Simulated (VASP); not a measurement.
# P2W (Cmc2_1) in VASP: single point with PBEsol

Aim: the single point of P2W with PBEsol.

Everything below comes from runs of VASP 6.6.1. Logs are shortened: lines on timing, memory, paths and dates and some standing lists are left out, and cuts for length are marked.

**1. The cell of the first run**

Symmetry: Cmc2_1, No. 36, orthorhombic system. The conventional cell has a = 3.185 Å, b = 11.168 Å, c = 4.989 Å, α = 90.00°, β = 90.00°, γ = 90.00°. Within 2.9 Å of P (site symmetry m) lie 1 P at 2.16 Å and 4 W at 2.49 to 2.50 Å. P (site symmetry m) has 1 P at 2.16 Å and 3 W at 2.50 to 2.51 Å within 2.9 Å. W (site symmetry m) has 7 P at 2.49 to 2.51 Å and 4 W at 3.18 to 3.25 Å within 3.3 Å.

**2. Single point, PBEsol**

File INCAR:

```
PREC = Accurate
ENCUT = 520
EDIFF = 1E-7
ISMEAR = -1
SIGMA = 0.02
LREAL = False
LASPH = True
NELM = 100
ALGO = Normal
ISIF = 2
LWAVE = False
LCHARG = True
GGA = PS
LELF = True
LVHAR = True
NBANDS = 33
```

File KPOINTS:

```
regular mesh
0
Gamma
  6 6 4
```

File POSCAR:

```
P2W
1.0
    1.5924650474     -5.5839576827      0.0000000000
    1.5924650474      5.5839576827      0.0000000000
    0.0000000000      0.0000000000      4.9892327360
P W
4 2
Direct
    0.5691513366      0.4308486634      0.1174624776
    0.4308486634      0.5691513366      0.6174624776
    0.7005940906      0.2994059094      0.8004323180
    0.2994059094      0.7005940906      0.3004323180
    0.9066489055      0.0933510945     -0.0008947956
    0.0933510945      0.9066489055      0.4991052044
```

Potentials or basis: VASP PAW PBE potentials, release 64 (P, W_sv).

On the command line:

```sh
$ cat potpaw_PBE.64/P/POTCAR potpaw_PBE.64/W_sv/POTCAR > POTCAR
$ mpirun -np 1 vasp_std > vasp.out
```

OUTCAR:

```text
PREC = Accurate
   ENCUT = 520
   EDIFF = 1E-7
   ISMEAR = -1
   LREAL = False
   LASPH = True
   NELM = 100
   ISIF = 2
   GGA = PS

 ion  position               nearest neighbor table
   1  0.569  0.431  0.117-   3 2.16   5 2.49   5 2.49   6 2.50   6 2.50   2 2.93   2 2.93
   2  0.431  0.569  0.617-   4 2.16   6 2.49   6 2.49   5 2.50   5 2.50   1 2.93   1 2.93
   3  0.701  0.299  0.800-   1 2.16   6 2.50   6 2.50   5 2.51
   4  0.299  0.701  0.300-   2 2.16   5 2.50   5 2.50   6 2.51
   5  0.907  0.093  0.999-   1 2.49   1 2.49   4 2.50   4 2.50   2 2.50   2 2.50   3 2.51   6 3.25
                             6 3.25
   6  0.093  0.907  0.499-   2 2.49   2 2.49   3 2.50   3 2.50   1 2.50   1 2.50   4 2.51   5 3.25
                             5 3.25

  LATTYP: Found a base centered orthorhombic cell.
 ALAT       =     3.1849300948
 B/A-ratio  =     3.5064868091
 C/A-ratio  =     1.5665124783

  Lattice vectors:

 A1 = (   1.5924650474,  -5.5839576827,   0.0000000000)
 A2 = (   1.5924650474,   5.5839576827,   0.0000000000)
 A3 = (   0.0000000000,   0.0000000000,   4.9892327360)

Analysis of symmetry for initial positions (statically):
=====================================================================
 Subroutine PRICEL returns:
 Original cell was already a primitive cell.

 Routine SETGRP: Setting up the symmetry group for a
 base centered orthorhombic supercell.

 Subroutine GETGRP returns: Found  4 space group operations
 (whereof  2 operations were pure point group operations)
 out of a pool of  8 trial point group operations.

The static configuration has the point symmetry C_1h.
 The point group associated with its full space group is C_2v.

Analysis of symmetry for dynamics (positions and initial velocities):
=====================================================================
 Subroutine PRICEL returns:
 Original cell was already a primitive cell.

 Routine SETGRP: Setting up the symmetry group for a
 base centered orthorhombic supercell.

 Subroutine GETGRP returns: Found  4 space group operations
 (whereof  2 operations were pure point group operations)
 out of a pool of  8 trial point group operations.

The dynamic configuration has the point symmetry C_1h.
 The point group associated with its full space group is C_2v.

 Subroutine INISYM returns: Found  4 space group operations
 (whereof  2 operations are pure point group operations),
 and found     1 'primitive' translations

----------------------------------------------------------------------------------------

                                     Primitive cell

  volume of cell :      88.7311

  direct lattice vectors                    reciprocal lattice vectors
     1.592465047 -5.583957683  0.000000000     0.313978634 -0.089542226  0.000000000
     1.592465047  5.583957683  0.000000000     0.313978634  0.089542226  0.000000000
     0.000000000  0.000000000  4.989232736     0.000000000  0.000000000  0.200431620

  length of vectors
     5.806593522  5.806593522  4.989232736     0.326497156  0.326497156  0.200431620

  position of ions in fractional coordinates (direct lattice)
     0.569151337  0.430848663  0.117462478
     0.430848663  0.569151337  0.617462478
     0.700594091  0.299405909  0.800432318
     0.299405909  0.700594091  0.300432318
     0.906648905  0.093351095  0.999105204
     0.093351095  0.906648905  0.499105204

  ion indices of the primitive-cell ions
   primitive index   ion index
                 1           1
                 2           2
                 3           3
                 4           4
                 5           5
                 6           6

----------------------------------------------------------------------------------------

 KPOINTS: regular mesh

Automatic generation of k-mesh.
 Grid dimensions read from file:
 generate k-points for:    6    6    4

 Generating k-lattice:

  Cartesian coordinates                     Fractional coordinates (reciprocal lattice)
     0.052329772 -0.014923704  0.000000000     0.166666667  0.000000000  0.000000000
     0.052329772  0.014923704  0.000000000     0.000000000  0.166666667  0.000000000
     0.000000000  0.000000000  0.050107905     0.000000000  0.000000000  0.250000000

  Length of vectors
     0.054416193  0.054416193  0.050107905

  Shift w.r.t. Gamma in fractional coordinates (k-lattice)
     0.000000000  0.000000000  0.000000000

 Subroutine IBZKPT returns following result:
 ===========================================

 Found     39 irreducible k-points:

 Following reciprocal coordinates:
            Coordinates               Weight
  0.000000  0.000000  0.000000      1.000000
  0.166667  0.000000  0.000000      4.000000
  0.333333  0.000000  0.000000      4.000000
  0.500000  0.000000  0.000000      2.000000
  0.166667  0.166667  0.000000      2.000000
  0.333333  0.166667  0.000000      4.000000
[... 16 lines left out ...]
  0.333333  0.333333  0.250000      4.000000
  0.500000  0.333333  0.250000      8.000000
 [... further k-points ...]
   k-points           NKPTS =     39   k-points in BZ     NKDIM =     39   number of bands    NBANDS=     33
   number of dos      NEDOS =    301   number of ions     NIONS =      6
   total plane-waves  NPLWV =  92160
   dimension x,y,z NGX =    48 NGY =   48 NGZ =   40
   dimension x,y,z NGXF=    96 NGYF=   96 NGZF=   80
   ions per type =               4   2
   NGX,Y,Z   is equivalent  to a cutoff of  13.74, 13.74, 13.33 a.u.
   NGXF,Y,Z  is equivalent  to a cutoff of  27.49, 27.49, 26.66 a.u.
 SYSTEM =  unknown system
   PREC   = accura    normal or accurate (medium, high low for compatibility)
   ISTART =      0    job   : 0-new  1-cont  2-samecut
   ICHARG =      2    charge: 1-file 2-atom 10-const
   ISPIN  =      1    spin polarized calculation?
   LNONCOLLINEAR =      F non collinear calculations
   LSORBIT =      F    spin-orbit coupling
   LASPH  =      T    aspherical Exc in radial PAW
   ENCUT  =  520.0 eV  38.22 Ry    6.18 a.u.  10.80 10.80  9.28*2*pi/ulx,y,z
   NELM   =    100;   NELMIN=  2; NELMDL= -5     # of ELM steps
   EDIFF  = 0.1E-06   stopping-criterion for ELM
   LREAL  =      F    real-space projection
   EDIFFG = 0.1E-05   stopping-criterion for IOM
   NSW    =      0    number of steps for IOM
   IBRION =     -1    ionic relax: 0-MD 1-quasi-New 2-CG
   NFREE  =      0    steps in history (QN), initial steepest desc. (CG)
   ISIF   =      2    stress and relaxation
   ISYM   =      2    0-nonsym 1-usesym 2-fastsym
   POTIM  = 0.5000    time-step for ionic-motion
   TEBEG  =    0.0;   TEEND  =   0.0 temperature during run
   PSTRESS=    0.0 pullay stress
   NELECT =      48.0000    total number of electrons
   NUPDOWN=      -1.0000    fix difference up-down
   EMIN   =  10.00;   EMAX   =-10.00  energy-range for DOS
   EFERMI =   0.00;   METHOD = LEGACY
   ISMEAR =    -1;   SIGMA  =   0.02  broadening in eV -4-tet -1-fermi 0-gaus
   EFERMI_NEDOS =   21; number of points for ismear=-14 and -15
   IALGO  =     38    algorithm
   IMIX   =      4    mixing-type and parameters
     AMIX     =   0.40;   BMIX     =  1.00
     AMIX_MAG =   1.60;   BMIX_MAG =  1.00
  volume/ion in A,a.u.               =      14.79        99.80
  Fermi-wavevector in a.u.,A,eV,Ry     =   1.333921  2.520744 24.209447  1.779344
  Thomas-Fermi vector in A             =   2.462742
   LORBIT       =      0    0 simple, 1 ext, 2 COOP (PROOUT), +10 PAW based schemes
   GGA     = PS    functional components
   LHFCALC =     F    Hartree Fock is set to
   AEXX    =    0.0000 exact exchange contribution
   IVDW    =     0    specifies the selected vdW correction
   LEPSILON=     F    determine dielectric tensor
   LRPA    =     F    only Hartree local field effects (RPA)
 non-spin polarized calculation
  energy-cutoff  :      520.00
  volume of cell :       88.73
 maximum number of plane-waves:      2408
 NGX is ok and might be reduce to    48
   NGX = 21   NGY = 21   NGZ = 19

 number of electron      48.0000000 magnetization

 Free energy of the ion-electron system (eV)
  ---------------------------------------------------
  ext. energy  EPLUGINS =         0.00000000
  ---------------------------------------------------
  free energy    TOTEN  =       -53.48198393 eV

  energy without entropy =      -53.48062238  energy(sigma->0) =      -53.48130315

 E-fermi :  10.3439     XC(G=0): -12.2398

 val. band max:       10.2944184678   @ k =   0.5000   0.3333   0.0000
 cond. band min:      10.3651573861   @ k =   0.3333   0.0000   0.0000
 fundamental gap:      0.0707389183
 Fermi energy:        10.3439082632

 k-point     1 :       0.0000    0.0000    0.0000
  band No.  band energies     occupation
      1     -63.7707      2.00000
      2     -63.7644      2.00000
      3     -28.1005      2.00000
      4     -28.0830      2.00000
      5     -28.0537      2.00000
      6     -28.0096      2.00000
[... 25 lines left out ...]
     32      15.5307      0.00000
     33      15.7641      0.00000

 k-point     2 :       0.1667    0.0000    0.0000
  band No.  band energies     occupation
      1     -63.7685      2.00000
      2     -63.7622      2.00000
      3     -28.1627      2.00000
      4     -28.1422      2.00000
      5     -28.0453      2.00000
      6     -28.0015      2.00000
[... 25 lines left out ...]
     32      14.9491      0.00000
     33      15.4840      0.00000

 k-point     3 :       0.3333    0.0000    0.0000
  band No.  band energies     occupation
      1     -63.7641      2.00000
      2     -63.7579      2.00000
      3     -28.2849      2.00000
      4     -28.2588      2.00000
      5     -28.0286      2.00000
      6     -27.9855      2.00000
[... 25 lines left out ...]
     32      14.2348      0.00000
     33      15.4259      0.00000

 k-point     4 :       0.5000    0.0000    0.0000
  band No.  band energies     occupation
      1     -63.7618      2.00000
      2     -63.7558      2.00000
      3     -28.3450      2.00000
      4     -28.3162      2.00000
      5     -28.0202      2.00000
      6     -27.9775      2.00000
[... 673 lines left out ...]
     32      14.8275      0.00000
     33      15.2682      0.00000

 k-point    23 :       0.3333    0.3333    0.2500
  band No.  band energies     occupation
      1     -63.7631      2.00000
      2     -63.7588      2.00000
      3     -28.2811      2.00000
      4     -28.2624      2.00000
      5     -28.0271      2.00000
      6     -27.9982      2.00000
[... 25 lines left out ...]
     32      14.7164      0.00000
     33      14.9529      0.00000

 k-point    24 :       0.5000    0.3333    0.2500
  band No.  band energies     occupation
      1     -63.7675      2.00000
      2     -63.7632      2.00000
      3     -28.1599      2.00000
      4     -28.1449      2.00000
      5     -28.0436      2.00000
      6     -28.0138      2.00000
[... 25 lines left out ...]
     32      14.9927      0.00000
     33      15.3158      0.00000

 [... further k-points ...]
[... 5 lines left out ...]
  --------------------------------------------------------------------------------------
  -------------------------------------------------------------------------------------
  Total       -2.1845379     -1.6691670     -1.6761531      0.0000000      0.0000000      0.0000000
  in kB      -39.4452203    -30.1393994    -30.2655431      0.0000000      0.0000000      0.0000000
  external PRESSURE =     -33.2833876 kB  Pullay stress =       0.0000000 kB

 VOLUME and BASIS-vectors are now :
 -----------------------------------------------------------------------------
  energy-cutoff  :      520.00
  volume of cell :       88.73
      direct lattice vectors                 reciprocal lattice vectors
     1.592465047 -5.583957683  0.000000000     0.313978634 -0.089542226  0.000000000
     1.592465047  5.583957683  0.000000000     0.313978634  0.089542226  0.000000000
     0.000000000  0.000000000  4.989232736     0.000000000  0.000000000  0.200431620

 POSITION                                       TOTAL-FORCE (eV/Angst)
 -----------------------------------------------------------------------------------
      1.59247     -0.77228      0.58605         0.000000      0.023819      0.070585
      1.59247      0.77228      3.08066         0.000000     -0.023819      0.070585
      1.59247     -2.24022      3.99354         0.000000     -0.259720     -0.083916
      1.59247      2.24022      1.49893         0.000000      0.259720     -0.083916
      1.59247     -4.54142      4.98477         0.000000     -0.117795      0.013331
      1.59247      4.54142      2.49015         0.000000      0.117795      0.013331
 -----------------------------------------------------------------------------------
    total drift:                                0.000000      0.000000     -0.000084

  FREE ENERGIE OF THE ION-ELECTRON SYSTEM (eV)
  ---------------------------------------------------
  free  energy   TOTEN  =       -53.4819839291 eV

  energy  without entropy=      -53.4806223792  energy(sigma->0) =      -53.48130315
```

It took 4.5 min on 1 thread of Intel Xeon Platinum 8259CL at 2.50GHz (Skylake/Cascade Lake), shared host; peak memory 0.33 GiB.

Results:

| Property | Result |
| --- | --- |
| Free energy | -53.4820 eV |
| Pressure | -3.3 GPa |
| Largest force | 0.273 eV/Å |
| Band gap on the k mesh | zero (band 24 reaches 10.52 eV, above the bottom of band 25 at 10.13 eV) |

Forces in eV/Å, atoms in the order of the input:
```
P    0.000  0.024  0.071
P    0.000 -0.024  0.071
P    0.000 -0.260 -0.084
P    0.000  0.260 -0.084
W    0.000 -0.118  0.013
W    0.000  0.118  0.013
```

Stress tensor (GPa, compression positive):
```
-3.94  0.00  0.00
 0.00 -3.01  0.00
 0.00  0.00 -3.03
```

Caveat: the PAW data sets were made with another functional, which shifts forces and pressure a little; spin-orbit coupling is left out, which moves the levels of the heavy elements.
